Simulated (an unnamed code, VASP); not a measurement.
# NiPSe3 in two plane-wave programs

Wanted: the spread between two codes on one cell, functional and k mesh. The cell is taken from a series of runs on this material, whose earlier steps may have relaxed, scaled, displaced or heated it; both programs get it as it stands.

Method: plane waves, with VASP 6.6.1 beside it; PBEsol, DFT+U, spin-orbit coupling, in the unnamed code.

## 1. The structure

The structure is monoclinic, space group C2/m (No. 12). The conventional cell has a = 6.160 Å, b = 10.677 Å, c = 6.932 Å, α = 90.00°, β = 107.18°, γ = 90.00°. Nearest to Ni lie 6 Se at 2.50 to 2.51 Å. Nearest to P lie 1 P at 2.24 Å and 3 Se at 2.25 Å. Nearest to Se lie 1 P at 2.25 Å and 2 Ni at 2.50 Å. Nearest to Se lie 1 P at 2.25 Å and 2 Ni at 2.50 to 2.51 Å. Farther neighbours and most contacts between anions are not listed.

Coordinates:

```cif
data_structure
_symmetry_space_group_name_H-M 'C2/m'
_symmetry_Int_Tables_number 12
_cell_length_a 6.1604
_cell_length_b 10.6768
_cell_length_c 6.9323
_cell_angle_alpha 90.000
_cell_angle_beta 107.179
_cell_angle_gamma 90.000
_cell_volume 435.62
loop_
_atom_site_label
_atom_site_type_symbol
_atom_site_symmetry_multiplicity
_atom_site_Wyckoff_symbol
_atom_site_fract_x
_atom_site_fract_y
_atom_site_fract_z
_atom_site_occupancy
Ni1 Ni 4 g 0.50000 0.16665 0.00000 1
P1 P 4 i 0.94359 0.00000 0.83080 1
Se1 Se 4 i 0.28155 0.00000 0.76885 1
Se2 Se 8 j 0.24361 0.32085 0.76895 1
```

## 2. The unnamed code: single point, PBEsol, DFT+U, spin-orbit coupling

The unnamed code runs on its PAW fully relativistic soft_1 files.

A single point takes one fixed geometry, so differences don't come from the geometry; what else differs is listed under the comparison.

Input file input.yaml:

```yaml
crystal:
  lattice:
    - [3.080181, -5.338396, 0.0]
    - [3.080181, 5.338396, 0.0]
    - [-2.047523, 0.0, 6.623039]
  atoms:
    - { symbol: Ni, position: [0.333351, 0.666649, 0.0], spin: 1.3, spin_axis: [-0.295359, 0.0, 0.955386] }
    - { symbol: Ni, position: [0.666649, 0.333351, 0.0], spin: 1.3, spin_axis: [0.295359, 0.0, -0.955386] }
    - { symbol: P, position: [0.943587, 0.943587, 0.830796] }
    - { symbol: P, position: [0.056413, 0.056413, 0.169204] }
    - { symbol: Se, position: [0.28155, 0.28155, 0.768851] }
    - { symbol: Se, position: [0.71845, 0.71845, 0.231149] }
    - { symbol: Se, position: [0.922756, 0.564454, 0.768952] }
    - { symbol: Se, position: [0.564454, 0.922756, 0.768952] }
    - { symbol: Se, position: [0.077244, 0.435546, 0.231048] }
    - { symbol: Se, position: [0.435546, 0.077244, 0.231048] }
kpoints:
  mp_grid: { grid: [5, 5, 4] }
hamiltonian:
  xc: pbesol
  hubbard:
    projectors: ortho-atomic
    sites: [{ species: Ni, l: d, u_eff: 6.0 }]
  pseudopotentials: { kind: paw_fr, paw: { folder: soft_1 }, xc_functional: pbe }
scf:
  occupations: { method: fermi_dirac, width: 0.05 }
  max_iter: 120
  convergence: { dr2_threshold: 1.0e-08 }
basis:
  ecutwfc: 420.0
magnetization:
  noncollinear: true
  spin_orbit: true
output:
  hubbard: { sites: [{ species: Ni, l: d }] }
```

On the command line:

```console
$ dft run input.yaml --threads 2 --pin off --max-ram 4096MiB --backend cpu --events-out ev --progress --plain --runs-dir out
```

Numbers of over 12 decimals in the logs are rounded to 6 here.

What it wrote:

```text
Engine: dft, x86_64-unknown-linux-gnu
Pseudopotentials: kind: paw_fr
Pseudopotential: Ni, paw, valence charge 18, recommended cutoff 420 eV (normal), soft_1/Ni.paw
Pseudopotential: P, paw, valence charge 5, recommended cutoff 420 eV (normal), soft_1/P.paw
Pseudopotential: Se, paw, valence charge 16, recommended cutoff 420 eV (normal), soft_1/Se.paw
Functional definition: PBEsol
  exchange = pbesol_x
  correlation = pbesol_c
Crystal: 10 atoms, lattice volume = 217.808 Å³
Basis set: ecut = 420 eV, 4271 PW (Γ)
Bands: 172, of which v1, the nominal top of the filled ones, is band 142 counted from 1 (141 counted from 0)
Symmetry: 2 space group operations + 2 with time reversal
Magnetic group: BNS 12.60 (UNI 67), of the structure as read, at distance tolerance 6.0e-5 Å
k-points: 60 of 100
Projection manifold: j_resolved (fully-relativistic pseudo-atomic orbitals)
Non-local potential: Ni, projectors of the file, resolved by j, l = 0: 3, l = 1: 4, l = 2: 6, l = 3: 2
Non-local potential: P, projectors of the file, resolved by j, l = 0: 2, l = 1: 4, l = 2: 2
Non-local potential: Se, projectors of the file, resolved by j, l = 0: 2, l = 1: 4, l = 2: 6, l = 3: 2
PAW form: soft (Blöchl's): semilocal exchange-correlation on the pseudo side does not see the compensation charge
PAW frozen core: Ni, regenerated for the run's functional, and the local potential with it (the file was generated under x = pbe(κ = 0.804, μ = 0.219515), c = pbe(β = 0.066725))
PAW frozen core: P, regenerated for the run's functional, and the local potential with it (the file was generated under x = pbe(κ = 0.804, μ = 0.219515), c = pbe(β = 0.066725))
PAW frozen core: Se, regenerated for the run's functional, and the local potential with it (the file was generated under x = pbe(κ = 0.804, μ = 0.219515), c = pbe(β = 0.066725))
PAW one-centre angular grid: Ni, 590 points (default); XC on 64 Gauss nodes
PAW one-centre angular grid: P, 110 points (default); XC on 64 Gauss nodes
PAW one-centre angular grid: Se, 590 points (default); XC on 64 Gauss nodes
Initial density: superposition of atomic densities (chi_scale 0.1, normalization cell, long waves kept (reshape's long-wave potential 0.11 eV rms))
Starting moments: Σ|m| = 2.6 μB on 2 of 10 sites
Initial wavefunctions: pseudopotential atomic-orbital guess
Functional: x = pbesol(κ = 0.804, μ = 0.123457), c = pbesol(β = 0.046)
SCF iter   1: F=—  HF=-45648.674083 eV  |F-HF|=—  |Δ(HF+E_count)|=         —  Δρ=1.99e-1  dr2=9.52e1  dr2_m=5.70e0  ethr=3.10e-3  |M|=2.28e-17 ∫|m|=4.06e-1 μB  |m|>n=0.0e0 m-floor=0.0e0 τ_xc=2.5e-15 mc-row=0.0e0  β_m=0.30  ⟨swp⟩=7.8  Hψ=43911  notcnv=0  defer=890
preconditioner: auto → Kerker (q_TF=auto, 2.541 Å⁻¹)  [metal: Δε(μ)=0.013 eV  Ē_g=10.871 eV  σ=0.050 eV  W_gap=0.06  n_scr=66 (ndim 8)  ℏωp=20.4 eV  f_vac=0.099  D(μ)=9.79/eV (n_scr^D=86)]
spin=Noncollinear: Kerker preconditioning applied to the charge; magnetization (m_x, m_y, m_z) channels mix plain (no charge-response kernel on spin).
SCF iter   2: F=—  HF=-45636.742288 eV  |F-HF|=—  |Δ(HF+E_count)|=    1.19e1  Δρ=4.91e-2  dr2=1.66e1  dr2_m=9.29e-1  ethr=3.10e-3  |M|=6.07e-17 ∫|m|=1.35e0 μB  |m|>n=0.0e0 m-floor=0.0e0 τ_xc=4.0e-5 mc-row=0.0e0  β_m=0.30  ⟨swp⟩=4.2  Hψ=24389  notcnv=0  defer=1314
SCF iter   3: F=—  HF=-45634.448170 eV  |F-HF|=—  |Δ(HF+E_count)|=    2.29e0  Δρ=3.44e-2  dr2=6.69e0  dr2_m=1.74e-1  ethr=3.10e-3  |M|=1.20e-16 ∫|m|=1.69e0 μB  |m|>n=0.0e0 m-floor=0.0e0 τ_xc=1.5e-4 mc-row=0.0e0  β_m=0.30  ⟨swp⟩=2.0  Hψ=11117  notcnv=0  defer=1320
SCF iter   4: F=—  HF=-45633.278273 eV  |F-HF|=—  |Δ(HF+E_count)|=    1.17e0  Δρ=2.74e-2  dr2=1.38e0  dr2_m=3.10e-1  ethr=3.10e-3  |M|=5.82e-16 ∫|m|=2.40e0 μB  |m|>n=0.0e0 m-floor=0.0e0 τ_xc=2.9e-4 mc-row=0.0e0  β_m=1.00  ⟨swp⟩=3.1  Hψ=18668  notcnv=0  defer=1300
SCF iter   5: F=—  HF=-45633.577684 eV  |F-HF|=—  |Δ(HF+E_count)|=   2.99e-1  Δρ=1.75e-2  dr2=6.62e-1  dr2_m=5.16e-2  ethr=9.72e-4  |M|=3.66e-16 ∫|m|=2.71e0 μB  |m|>n=0.0e0 m-floor=0.0e0 τ_xc=3.6e-3 mc-row=0.0e0  β_m=1.00  ⟨swp⟩=3.1  Hψ=11323  notcnv=0  defer=1174
SCF iter   6: F=—  HF=-45633.694392 eV  |F-HF|=—  |Δ(HF+E_count)|=   1.17e-1  Δρ=3.81e-2  dr2=2.58e0  dr2_m=1.06e-1  ethr=4.66e-4  |M|=1.19e-16 ∫|m|=2.52e0 μB  |m|>n=0.0e0 m-floor=0.0e0 τ_xc=4.4e-3 mc-row=0.0e0  β_m=0.30  ⟨swp⟩=3.2  Hψ=19203  notcnv=0  defer=1136
SCF iter   7: F=—  HF=-45633.725415 eV  |F-HF|=—  |Δ(HF+E_count)|=   3.10e-2  Δρ=1.14e-2  dr2=7.36e-2  dr2_m=7.15e-2  ethr=4.66e-4  |M|=8.54e-18 ∫|m|=2.88e0 μB  |m|>n=0.0e0 m-floor=0.0e0 τ_xc=3.1e-3 mc-row=0.0e0  β_m=1.00  ⟨swp⟩=3.0  Hψ=13950  notcnv=0  defer=1222
[...]
Fermi energy:    8.329290 eV
--- Per-component energies (eV) ---
  E_band       = -3298.036833
  E_kinetic    = 1474.901363
  E_local      = -27484.302288  (includes V_loc(G=0)·N_el)
  E_nonlocal   = -2270.681958
  E_hartree    = 14166.607631
  E_xc         = -872.264238
  E_vxc        = -949.754693  (∫ρ·V_xc dr)
  E_hubbard    = 3.402337  (on-site DFT+U / exact-exchange correction)
  E_vhub       = -45.183289  (the Hubbard potential's part of the band-sum identity)
  E_paw        = -16857.587876  (= ΣΔE_a)
  E_vpaw       = -2356.228825  (= ΣTr[D̂ρ^β])
  E_aug_tail   = -0.000479  (compensation charges beyond the density's cutoff)
  E_ewald      = -13801.024490
  E_core_change = 6.561700  (= ΣΔE_core)
  E_smearing   = -0.000007  (= −TS)
  E_closure    = -0.000000  (closes the sum)
  Σ components = -45634.388304   (vs F -45634.388304, Δ=0.00e0)
--- Hubbard shell moments (per corrected site; Tr N, ν in electrons; μ in μ_B) ---
  shell 0: Tr N=8.6647  μ_S=(-0.3623, -0.0000, +1.1726)  μ_L=(-0.0353, +0.0000, +0.1213)  μ=(-0.3976, +0.0000, +1.2939)  ν=0.0508 along (-0.295, -0.000, +0.955)
  shell 1: Tr N=8.6647  μ_S=(+0.3623, -0.0000, -1.1726)  μ_L=(+0.0353, +0.0000, -0.1213)  μ=(+0.3976, +0.0000, -1.2939)  ν=0.0508 along (+0.295, +0.000, -0.955)
--- Band table (eV; the first three rows and the last of 60) ---
  k-point 0: bands = [... 138 lower, 7.4914, 7.4914, 7.6217, 7.6217, 9.1749, 9.1749, 9.3334, 9.3334, ... 26 higher]
  k-point 1: bands = [... 138 lower, 7.5419, 7.5419, 7.6084, 7.6084, 9.2912, 9.2912, 9.3821, 9.3821, ... 26 higher]
  k-point 2: bands = [... 138 lower, 7.4964, 7.4964, 7.6489, 7.6489, 9.3409, 9.3409, 9.3994, 9.3994, ... 26 higher]
  k-point 59: bands = [... 138 lower, 7.1750, 7.1750, 7.7902, 7.7902, 9.0888, 9.0888, 9.2664, 9.2664, ... 26 higher]
Occupation matrices written to <dir>
--- Occupation matrices: 2 shells (run DFT+U table (ortho-atomic); ε = 9.61e-4) ---
  Ni0 d_3D: site group C2 (2)
  Ni0 d_3D spinor Tr n = 8.6647  λ = 0.370 0.391 0.982 0.984 0.988 0.988 0.989 0.990 0.990 0.993  [yz 0.67 (Eg 1.00) E1/2(1.00) | xz 0.68 (Eg 1.00) E1/2(1.00) | xy 0.37 (T2g 1.00) E1/2(1.00) | x2-y2 0.40 (T2g 1.00) E1/2(1.00) | 5× x2-y2 0.20 (T2g 0.60) E1/2(1.00) | z2 1.00 (T2g 1.00) E1/2(1.00)]
  Ni1 d_3D: site group C2 (2)
  Ni1 d_3D spinor Tr n = 8.6647  λ = 0.370 0.391 0.982 0.984 0.988 0.988 0.989 0.990 0.990 0.993  [yz 0.67 (Eg 1.00) E1/2(1.00) | xz 0.68 (Eg 1.00) E1/2(1.00) | xy 0.37 (T2g 1.00) E1/2(1.00) | x2-y2 0.40 (T2g 1.00) E1/2(1.00) | 5× x2-y2 0.20 (T2g 0.60) E1/2(1.00) | z2 1.00 (T2g 1.00) E1/2(1.00)]
  Tr n, λ and their labels are of the run-group-symmetrised matrices; stabiliser: 4 of 8 elements of G0×{1,Θ} (closed), max defect 1.2e-15 at τ = 2.0e-4
```

Wall time 12 min (2 threads of Intel Xeon Platinum 8559C (Emerald Rapids), shared host); peak memory 3.9 GiB.

(Part 1 of 2 ends here.)

[Lines on the potential files, build, host, timing and source positions are cut from VASP's logs without a mark.]

[Logs are printed without paths, hosts, clocks, repeated set-up lines and the standing remarks that a program may print on its own settings, such as how far it seeks lower states.]

[Hosts, paths, dates, database ids (printed as entryN), source tags and the programs' standing remarks are cut or masked in the printed files.]

[VASP runs that did not converge can be left out without a line of their own.]
